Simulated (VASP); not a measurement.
# ScB2 in VASP: a series of runs

ScB2 is run at these levels: r2SCAN; tasks: single point.

All numbers are computed with VASP 6.6.1; they aren't measurements. Logs are shortened: lines on timing, memory, paths and dates and some standing lists are left out, and cuts for length are marked.

### Step 1. The cell of the first run

Symmetry: P6/mmm, No. 191, hexagonal system. Conventional cell: a = 3.150 Å, b = 3.150 Å, c = 3.520 Å, α = 90.00°, β = 90.00°, γ = 120.00°. Within 3.3 Å of Sc (site symmetry 6/mmm) lie 12 B at 2.53 Å and 6 Sc at 3.15 Å. Within 2.4 Å of B (site symmetry -6m2) lie 3 B at 1.82 Å.

### Step 2. Single point, r2SCAN

File POSCAR:

```
ScB2
1.0
    3.1500000000      0.0000000000      0.0000000000
   -1.5750000000      2.7279800000      0.0000000000
    0.0000000000      0.0000000000      3.5200000000
Sc B
1 2
Direct
    0.0000000000      0.0000000000      0.0000000000
    0.3333333333      0.6666666667      0.5000000000
    0.6666666667      0.3333333333      0.5000000000
```

File INCAR.step1:

```
SYSTEM = ScB2
  ALGO = Normal
  EDIFF = 1E-4
  ENCUT = 520
  GGA = PE
  ISMEAR = -1
  LASPH = .TRUE.
  LCHARG = .FALSE.
  LREAL = .FALSE.
  LWAVE = .TRUE.
  NBANDS = 16
  NELM = 100
  PREC = Accurate
  SIGMA = 0.1
```

File INCAR.step2:

```
SYSTEM = ScB2
  ALGO = Normal
  EDIFF = 1E-6
  ENCUT = 520
  ISIF = 2
  ISMEAR = -1
  ISTART = 1
  LASPH = .TRUE.
  LCHARG = .TRUE.
  LELF = .TRUE.
  LMIXTAU = .TRUE.
  LREAL = .FALSE.
  LVHAR = .TRUE.
  LWAVE = .FALSE.
  METAGGA = R2SCAN
  NBANDS = 16
  NELM = 100
  PREC = Accurate
  SIGMA = 0.1
```

File KPOINTS:

```
k-points
0
G
  12 12 10
  0 0 0
```

Potentials or basis: VASP PAW PBE potentials, release 64 (Sc_sv, B).

Launch:

```bash
$ cat potpaw_PBE.64/Sc_sv/POTCAR potpaw_PBE.64/B/POTCAR > POTCAR
$ cp INCAR.step1 INCAR
$ mpirun -np 1 vasp_std > vasp.out
$ cp INCAR.step2 INCAR
$ mpirun -np 1 vasp_std > vasp.out
```

OUTCAR:

```text
SYSTEM = ScB2
   EDIFF = 1E-6
   ENCUT = 520
   ISIF = 2
   ISMEAR = -1
   ISTART = 1
   LASPH = .TRUE.
   LREAL = .FALSE.
   METAGGA = R2SCAN
   NELM = 100
   PREC = Accurate

 ion  position               nearest neighbor table
   1  0.000  0.000  0.000-   2 2.53   2 2.53   3 2.53   3 2.53   2 2.53   3 2.53   2 2.53   3 2.53
                             3 2.53   3 2.53   2 2.53   2 2.53
   2  0.333  0.667  0.500-   3 1.82   3 1.82   3 1.82   1 2.53   1 2.53   1 2.53   1 2.53   1 2.53
                             1 2.53
   3  0.667  0.333  0.500-   2 1.82   2 1.82   2 1.82   1 2.53   1 2.53   1 2.53   1 2.53   1 2.53
                             1 2.53

  LATTYP: Found a hexagonal cell.
 ALAT       =     3.1500000000
 C/A-ratio  =     1.1174603175

  Lattice vectors:

 A1 = (   3.1500000000,   0.0000000000,   0.0000000000)
 A2 = (  -1.5750000000,   2.7279800000,   0.0000000000)
 A3 = (   0.0000000000,   0.0000000000,   3.5200000000)

Analysis of symmetry for initial positions (statically):
=====================================================================
 Subroutine PRICEL returns:
 Original cell was already a primitive cell.

 Routine SETGRP: Setting up the symmetry group for a
 hexagonal supercell.

 Subroutine GETGRP returns: Found 24 space group operations
 (whereof 24 operations were pure point group operations)
 out of a pool of 24 trial point group operations.

The static configuration has the point symmetry D_6h.

Analysis of symmetry for dynamics (positions and initial velocities):
=====================================================================
 Subroutine PRICEL returns:
 Original cell was already a primitive cell.

 Routine SETGRP: Setting up the symmetry group for a
 hexagonal supercell.

 Subroutine GETGRP returns: Found 24 space group operations
 (whereof 24 operations were pure point group operations)
 out of a pool of 24 trial point group operations.

The dynamic configuration has the point symmetry D_6h.

 Subroutine INISYM returns: Found 24 space group operations
 (whereof 24 operations are pure point group operations),
 and found     1 'primitive' translations

----------------------------------------------------------------------------------------

                                     Primitive cell

  volume of cell :      30.2478

  direct lattice vectors                    reciprocal lattice vectors
     3.150000000  0.000000000  0.000000000     0.317460317  0.183285801  0.000000000
    -1.575000000  2.727980000  0.000000000     0.000000000  0.366571602  0.000000000
     0.000000000  0.000000000  3.520000000     0.000000000  0.000000000  0.284090909

  length of vectors
     3.150000000  3.149999981  3.520000000     0.366571600  0.366571602  0.284090909

  position of ions in fractional coordinates (direct lattice)
     0.000000000  0.000000000  0.000000000
     0.333333333  0.666666667  0.500000000
     0.666666667  0.333333333  0.500000000

  ion indices of the primitive-cell ions
   primitive index   ion index
                 1           1
                 2           2
                 3           3

----------------------------------------------------------------------------------------

 KPOINTS: k-points

Automatic generation of k-mesh.
 Grid dimensions read from file:
 generate k-points for:   12   12   10

 Generating k-lattice:

  Cartesian coordinates                     Fractional coordinates (reciprocal lattice)
     0.026455026  0.015273817  0.000000000     0.083333333 -0.000000000  0.000000000
     0.000000000  0.030547634  0.000000000     0.000000000  0.083333333  0.000000000
     0.000000000  0.000000000  0.028409091     0.000000000  0.000000000  0.100000000

  Length of vectors
     0.030547633  0.030547634  0.028409091

  Shift w.r.t. Gamma in fractional coordinates (k-lattice)
     0.000000000  0.000000000  0.000000000

 Subroutine IBZKPT returns following result:
 ===========================================

 Found    114 irreducible k-points:

 Following reciprocal coordinates:
            Coordinates               Weight
  0.000000  0.000000  0.000000      1.000000
  0.083333 -0.000000  0.000000      6.000000
  0.166667  0.000000  0.000000      6.000000
  0.250000 -0.000000  0.000000      6.000000
  0.333333  0.000000  0.000000      6.000000
  0.416667 -0.000000  0.000000      6.000000
[... 16 lines left out ...]
  0.250000 -0.000000  0.100000     12.000000
  0.333333  0.000000  0.100000     12.000000
 [... further k-points ...]
   k-points           NKPTS =    114   k-points in BZ     NKDIM =    114   number of bands    NBANDS=     16
   number of dos      NEDOS =    301   number of ions     NIONS =      3
   total plane-waves  NPLWV =  16128
   dimension x,y,z NGX =    24 NGY =   24 NGZ =   28
   dimension x,y,z NGXF=    48 NGYF=   48 NGZF=   56
   ions per type =               1   2
   NGX,Y,Z   is equivalent  to a cutoff of  12.67, 12.67, 13.22 a.u.
   NGXF,Y,Z  is equivalent  to a cutoff of  25.33, 25.33, 26.45 a.u.
 SYSTEM =  ScB2
   PREC   = accura    normal or accurate (medium, high low for compatibility)
   ISTART =      1    job   : 0-new  1-cont  2-samecut
   ICHARG =      0    charge: 1-file 2-atom 10-const
   ISPIN  =      1    spin polarized calculation?
   LNONCOLLINEAR =      F non collinear calculations
   LSORBIT =      F    spin-orbit coupling
   LASPH  =      T    aspherical Exc in radial PAW
   ENCUT  =  520.0 eV  38.22 Ry    6.18 a.u.   5.86  5.86  6.54*2*pi/ulx,y,z
   NELM   =    100;   NELMIN=  2; NELMDL=  0     # of ELM steps
   EDIFF  = 0.1E-05   stopping-criterion for ELM
   LREAL  =      F    real-space projection
[... 7 lines left out ...]
   TEBEG  =    0.0;   TEEND  =   0.0 temperature during run
   PSTRESS=    0.0 pullay stress
   NELECT =      17.0000    total number of electrons
   NUPDOWN=      -1.0000    fix difference up-down
   EMIN   =  10.00;   EMAX   =-10.00  energy-range for DOS
   EFERMI =   0.00;   METHOD = LEGACY
   ISMEAR =    -1;   SIGMA  =   0.10  broadening in eV -4-tet -1-fermi 0-gaus
   EFERMI_NEDOS =   21; number of points for ismear=-14 and -15
   IALGO  =     38    algorithm
   IMIX   =      4    mixing-type and parameters
     AMIX     =   0.40;   BMIX     =  1.00
     AMIX_MAG =   1.60;   BMIX_MAG =  1.00
  volume/ion in A,a.u.               =      10.08        68.04
  Fermi-wavevector in a.u.,A,eV,Ry     =   1.351013  2.553045 24.833862  1.825237
  Thomas-Fermi vector in A             =   2.478470
   LORBIT       =      0    0 simple, 1 ext, 2 COOP (PROOUT), +10 PAW based schemes
   METAGGA = R2SCAN    functional components
   LHFCALC =     F    Hartree Fock is set to
   AEXX    =    0.0000 exact exchange contribution
   IVDW    =     0    specifies the selected vdW correction
   LEPSILON=     F    determine dielectric tensor
   LRPA    =     F    only Hartree local field effects (RPA)
 non-spin polarized calculation
  energy-cutoff  :      520.00
  volume of cell :       30.25
 maximum number of plane-waves:       828
 NGX is ok and might be reduce to    24
   NGX = 11   NGY = 11   NGZ = 13

 number of electron      17.0000002 magnetization

 Free energy of the ion-electron system (eV)
  ---------------------------------------------------
  ext. energy  EPLUGINS =         0.00000000
  ---------------------------------------------------
  free energy    TOTEN  =       -28.75972972 eV

  energy without entropy =      -28.73427263  energy(sigma->0) =      -28.74700118

 E-fermi :   6.1382     XC(G=0): -12.6774

 val. band max:        6.1107767738   @ k =   0.1667   0.0000   0.0000
 cond. band min:       6.2045984972   @ k =   0.1667   0.1667   0.4000
 fundamental gap:      0.0938217234
 Fermi energy:         6.1381892699

 k-point     1 :       0.0000    0.0000    0.0000
  band No.  band energies     occupation
      1     -44.3394      2.00000
      2     -22.1015      2.00000
      3     -21.7904      2.00000
      4     -21.7903      2.00000
      5      -6.3790      2.00000
      6       4.2716      2.00000
[... 8 lines left out ...]
     15      12.8710      0.00000
     16      13.1368      0.00000

 k-point     2 :       0.0833   -0.0000    0.0000
  band No.  band energies     occupation
      1     -44.3347      2.00000
      2     -22.0951      2.00000
      3     -21.8261      2.00000
      4     -21.7980      2.00000
      5      -6.2449      2.00000
      6       4.2320      2.00000
[... 8 lines left out ...]
     15      13.6340      0.00000
     16      13.6814      0.00000

 k-point     3 :       0.1667    0.0000    0.0000
  band No.  band energies     occupation
      1     -44.3221      2.00000
      2     -22.0775      2.00000
      3     -21.9225      2.00000
      4     -21.8190      2.00000
      5      -5.8510      2.00000
      6       3.4872      2.00000
[... 8 lines left out ...]
     15      14.6976      0.00000
     16      15.0446      0.00000

 k-point     4 :       0.2500   -0.0000    0.0000
  band No.  band energies     occupation
      1     -44.3048      2.00000
      2     -22.0534      2.00000
      3     -22.0516      2.00000
      4     -21.8476      2.00000
      5      -5.2185      2.00000
      6       2.0645      2.00000
[... 8 lines left out ...]
     15      14.1567      0.00000
     16      16.1037      0.00000
[... 324 lines left out ...]
 k-point    22 :       0.1667    0.0000    0.1000
  band No.  band energies     occupation
      1     -44.3211      2.00000
      2     -22.0949      2.00000
      3     -21.9205      2.00000
      4     -21.8176      2.00000
      5      -5.7500      2.00000
      6       3.4628      2.00000
[... 8 lines left out ...]
     15      14.5384      0.00000
     16      15.2890      0.00000

 k-point    23 :       0.2500   -0.0000    0.1000
  band No.  band energies     occupation
      1     -44.3038      2.00000
      2     -22.0711      2.00000
      3     -22.0478      2.00000
      4     -21.8460      2.00000
      5      -5.1339      2.00000
      6       2.0738      2.00000
[... 8 lines left out ...]
     15      14.3572      0.00000
     16      16.4130      0.00000

 k-point    24 :       0.3333    0.0000    0.1000
  band No.  band energies     occupation
      1     -44.2864      2.00000
      2     -22.1752      2.00000
      3     -22.0443      2.00000
      4     -21.8742      2.00000
      5      -4.3124      2.00000
      6       0.6041      2.00000
[... 8 lines left out ...]
     15      14.1080      0.00000
     16      16.4132      0.00000

 [... further k-points ...]
[... 5 lines left out ...]
  --------------------------------------------------------------------------------------
  -------------------------------------------------------------------------------------
  Total       -0.0822422     -0.0822422      0.2913843      0.0000000      0.0000000      0.0000000
  in kB       -4.3562306     -4.3562305     15.4341389      0.0000000      0.0000000      0.0000000
  external PRESSURE =       2.2405593 kB  Pullay stress =       0.0000000 kB

 VOLUME and BASIS-vectors are now :
 -----------------------------------------------------------------------------
  energy-cutoff  :      520.00
  volume of cell :       30.25
      direct lattice vectors                 reciprocal lattice vectors
     3.150000000  0.000000000  0.000000000     0.317460317  0.183285801  0.000000000
    -1.575000000  2.727980000  0.000000000     0.000000000  0.366571602  0.000000000
     0.000000000  0.000000000  3.520000000     0.000000000  0.000000000  0.284090909

 POSITION                                       TOTAL-FORCE (eV/Angst)
 -----------------------------------------------------------------------------------
      0.00000      0.00000      0.00000        -0.000000      0.000000      0.000000
     -0.00000      1.81865      1.76000         0.000000      0.000000      0.000000
      1.57500      0.90933      1.76000        -0.000000     -0.000000     -0.000000
 -----------------------------------------------------------------------------------
    total drift:                               -0.000000      0.000000     -0.000000

  FREE ENERGIE OF THE ION-ELECTRON SYSTEM (eV)
  ---------------------------------------------------
  free  energy   TOTEN  =       -28.7597297242 eV

  energy  without entropy=      -28.7342726287  energy(sigma->0) =      -28.74700118
```

Run time: 3.4 min. Hardware: 1 thread of Intel Xeon 8259CL, shared host; peak memory 0.19 GiB.

What came out:

```
Free energy            : -28.7597 eV
Pressure               : 0.2 GPa
Band gap on the k mesh : zero (an odd number of electrons rules out a gap without spin polarisation)
```

Caveat: the PAW data sets were made with another functional, which shifts forces and pressure a little; an odd number of electrons without spin polarisation forces a metal; a magnetic or distorted state may lie lower.

[end of part 1 of 2]

The gap in the log of VASP goes by the Fermi energy; the results here count the filled bands.